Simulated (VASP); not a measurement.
# YIn (Pm-3m) in VASP: further runs, part 2 of 2

VASP 6.6.1. Earlier steps stand in the parts before.

## (3) Single point, r2SCAN

This run uses another cell than the first one, of 15.21 Å³/atom.

File POSCAR:

```
YIn
1.0
    3.1216140410      0.0000000000      0.0000000000
    0.0000000000      3.1216140410      0.0000000000
    0.0000000000      0.0000000000      3.1216140410
Y In
1 1
Direct
    0.5000000000      0.5000000000      0.5000000000
    0.0000000000      0.0000000000      0.0000000000
```

File INCAR.step1:

```
SYSTEM = YIn
PREC     = Accurate       ! precision mode
ENCUT    = 520            ! plane-wave cutoff, eV
ISMEAR   = -1             ! smearing method
SIGMA    = 0.05           ! smearing width, eV
LREAL    = .FALSE.        ! projectors in reciprocal space
LASPH    = .TRUE.         ! aspherical terms in the spheres
NELM     = 100            ! most SCF steps
NBANDS   = 19             ! bands
GGA      = PE             ! functional
ALGO     = Normal         ! electronic algorithm
EDIFF    = 1E-4           ! SCF threshold, eV
LWAVE    = .TRUE.         ! write WAVECAR
LCHARG   = .FALSE.        ! write CHGCAR
```

File INCAR.step2:

```
SYSTEM = YIn
PREC     = Accurate       ! precision mode
ENCUT    = 520            ! plane-wave cutoff, eV
EDIFF    = 1E-6           ! SCF threshold, eV
ISMEAR   = -1             ! smearing method
SIGMA    = 0.05           ! smearing width, eV
LREAL    = .FALSE.        ! projectors in reciprocal space
LASPH    = .TRUE.         ! aspherical terms in the spheres
NELM     = 100            ! most SCF steps
ALGO     = Normal         ! electronic algorithm
ISIF     = 2              ! what is computed and relaxed
LWAVE    = .FALSE.        ! write WAVECAR
LCHARG   = .TRUE.         ! write CHGCAR
METAGGA  = R2SCAN         ! meta-GGA
LMIXTAU  = .TRUE.       
LELF     = .TRUE.         ! ELF
LVHAR    = .TRUE.       
NBANDS   = 19             ! bands
ISTART   = 1
```

File KPOINTS:

```
regular mesh
0
G
  10 10 10
  0 0 0
```

Potentials or basis: VASP PAW PBE potentials, release 64 (Y_sv, In_d).

Launch:

```sh
$ cat potpaw_PBE.64/Y_sv/POTCAR potpaw_PBE.64/In_d/POTCAR > POTCAR
$ cp INCAR.step1 INCAR
$ mpirun -np 1 vasp_std > vasp.out
$ cp INCAR.step2 INCAR
$ mpirun -np 1 vasp_std > vasp.out
```

OUTCAR:

```text
SYSTEM = YIn
   PREC = Accurate
   ENCUT = 520
   EDIFF = 1E-6
   ISMEAR = -1
   LREAL = .FALSE.
   LASPH = .TRUE.
   NELM = 100
   ISIF = 2
   METAGGA = R2SCAN
   ISTART = 1

 ion  position               nearest neighbor table
   1  0.500  0.500  0.500-   2 2.70   2 2.70   2 2.70   2 2.70   2 2.70   2 2.70   2 2.70   2 2.70

   2  0.000  0.000  0.000-   1 2.70   1 2.70   1 2.70   1 2.70   1 2.70   1 2.70   1 2.70   1 2.70

  LATTYP: Found a simple cubic cell.
 ALAT       =     3.1216140410

  Lattice vectors:

 A1 = (   3.1216140410,   0.0000000000,   0.0000000000)
 A2 = (   0.0000000000,   3.1216140410,   0.0000000000)
 A3 = (   0.0000000000,   0.0000000000,   3.1216140410)

Analysis of symmetry for initial positions (statically):
=====================================================================
 Subroutine PRICEL returns:
 Original cell was already a primitive cell.

 Routine SETGRP: Setting up the symmetry group for a
 simple cubic supercell.

 Subroutine GETGRP returns: Found 48 space group operations
 (whereof 48 operations were pure point group operations)
 out of a pool of 48 trial point group operations.

The static configuration has the point symmetry O_h .

Analysis of symmetry for dynamics (positions and initial velocities):
=====================================================================
 Subroutine PRICEL returns:
 Original cell was already a primitive cell.

 Routine SETGRP: Setting up the symmetry group for a
 simple cubic supercell.

 Subroutine GETGRP returns: Found 48 space group operations
 (whereof 48 operations were pure point group operations)
 out of a pool of 48 trial point group operations.

[... 105 lines left out ...]
   NFREE  =      0    steps in history (QN), initial steepest desc. (CG)
   ISIF   =      2    stress and relaxation
   ISYM   =      2    0-nonsym 1-usesym 2-fastsym
   POTIM  = 0.5000    time-step for ionic-motion
   TEBEG  =    0.0;   TEEND  =   0.0 temperature during run
   PSTRESS=    0.0 pullay stress
   NELECT =      24.0000    total number of electrons
   NUPDOWN=      -1.0000    fix difference up-down
   EMIN   =  10.00;   EMAX   =-10.00  energy-range for DOS
   EFERMI =   0.00;   METHOD = LEGACY
   ISMEAR =    -1;   SIGMA  =   0.05  broadening in eV -4-tet -1-fermi 0-gaus
   EFERMI_NEDOS =   21; number of points for ismear=-14 and -15
   IALGO  =     38    algorithm
   IMIX   =      4    mixing-type and parameters
     AMIX     =   0.40;   BMIX     =  1.00
     AMIX_MAG =   1.60;   BMIX_MAG =  1.00
  volume/ion in A,a.u.               =      15.21       102.64
  Fermi-wavevector in a.u.,A,eV,Ry     =   1.512746  2.858676 31.135582  2.288401
  Thomas-Fermi vector in A             =   2.622629
   LORBIT       =      0    0 simple, 1 ext, 2 COOP (PROOUT), +10 PAW based schemes
   METAGGA = R2SCAN    functional components
   LHFCALC =     F    Hartree Fock is set to
   AEXX    =    0.0000 exact exchange contribution
   IVDW    =     0    specifies the selected vdW correction
   LEPSILON=     F    determine dielectric tensor
   LRPA    =     F    only Hartree local field effects (RPA)
 non-spin polarized calculation
  energy-cutoff  :      520.00
  volume of cell :       30.42
 maximum number of plane-waves:       840
 NGX is ok and might be reduce to    24
   NGX = 11   NGY = 11   NGZ = 11

 number of electron      23.9999994 magnetization

 Free energy of the ion-electron system (eV)
  ---------------------------------------------------
  ext. energy  EPLUGINS =         0.00000000
  ---------------------------------------------------
  free energy    TOTEN  =       -39.35890281 eV

  energy without entropy =      -39.35692603  energy(sigma->0) =      -39.35791442

 E-fermi :  11.7646     XC(G=0): -14.1393

 val. band max:       11.7545583421   @ k =   0.5000   0.1000   0.1000
 cond. band min:      11.8033088944   @ k =   0.5000   0.2000   0.0000
 fundamental gap:      0.0487505523
 Fermi energy:        11.7646364093

 k-point     1 :       0.0000    0.0000    0.0000
  band No.  band energies     occupation
      1     -31.4251      2.00000
      2     -10.5496      2.00000
      3     -10.5496      2.00000
      4     -10.5496      2.00000
      5      -4.6286      2.00000
      6      -4.6286      2.00000
[... 505 lines left out ...]
      6      -4.0813      2.00000
[... 11 lines left out ...]
     18      22.3830      0.00000
     19      23.6408      0.00000

 [... further k-points ...]
[... 5 lines left out ...]
  --------------------------------------------------------------------------------------
  -------------------------------------------------------------------------------------
  Total       20.6621938     20.6621938     20.6621938     -0.0000000     -0.0000000      0.0000000
  in kB     1088.3019204   1088.3019204   1088.3019204     -0.0000000     -0.0000000      0.0000000
  external PRESSURE =    1088.3019204 kB  Pullay stress =       0.0000000 kB

 VOLUME and BASIS-vectors are now :
 -----------------------------------------------------------------------------
  energy-cutoff  :      520.00
  volume of cell :       30.42
      direct lattice vectors                 reciprocal lattice vectors
     3.121614041  0.000000000  0.000000000     0.320347098  0.000000000  0.000000000
     0.000000000  3.121614041  0.000000000     0.000000000  0.320347098  0.000000000
     0.000000000  0.000000000  3.121614041     0.000000000  0.000000000  0.320347098

 POSITION                                       TOTAL-FORCE (eV/Angst)
 -----------------------------------------------------------------------------------
      1.56081      1.56081      1.56081         0.000000      0.000000      0.000000
      0.00000      0.00000      0.00000         0.000000      0.000000      0.000000
 -----------------------------------------------------------------------------------
    total drift:                                0.000000      0.000000     -0.000000

  FREE ENERGIE OF THE ION-ELECTRON SYSTEM (eV)
  ---------------------------------------------------
  free  energy   TOTEN  =       -39.3589028056 eV

  energy  without entropy=      -39.3569260316  energy(sigma->0) =      -39.35791442
```

OUTCAR.step1:

```text
SYSTEM = YIn
   PREC = Accurate
   ENCUT = 520
   ISMEAR = -1
   LREAL = .FALSE.
   LASPH = .TRUE.
[... 750 lines left out ...]
      1.56081      1.56081      1.56081         0.000000      0.000000      0.000000
      0.00000      0.00000      0.00000         0.000000      0.000000      0.000000
 -----------------------------------------------------------------------------------
    total drift:                                0.000000      0.000000     -0.000000

  FREE ENERGIE OF THE ION-ELECTRON SYSTEM (eV)
  ---------------------------------------------------
  free  energy   TOTEN  =        -5.3198188108 eV

  energy  without entropy=       -5.3174443258  energy(sigma->0) =       -5.31863157
```

It took 53 s on 1 thread of Intel Xeon Platinum 8488C (Sapphire Rapids), shared host; peak memory 0.18 GiB.

Results:

```
Free energy            : -39.3589 eV
Pressure               : 108.8 GPa
Band gap on the k mesh : zero (bands 12 and 13 overlap by 0.65 eV)
```

Levels at points of the mesh, in eV from the Fermi level:
```tsv
k point	band 10	band 11	band 12	band 13	band 14	band 15
(0.00, 0.00, 0.00)	-10.74	-1.01	-1.01	6.03	6.03	6.03
(0.50, 0.00, 0.00)	-5.61	-5.60	-0.88	0.74	0.74	5.99
(0.50, 0.50, 0.00)	-6.96	-0.85	-0.85	0.12	3.76	3.76
(0.50, 0.50, 0.50)	-4.81	-4.81	-4.81	-0.61	8.50	8.50
```

Caveat: the PAW data sets were made with another functional, which shifts forces and pressure a little; spin-orbit coupling is left out, which moves the levels of the heavy elements.
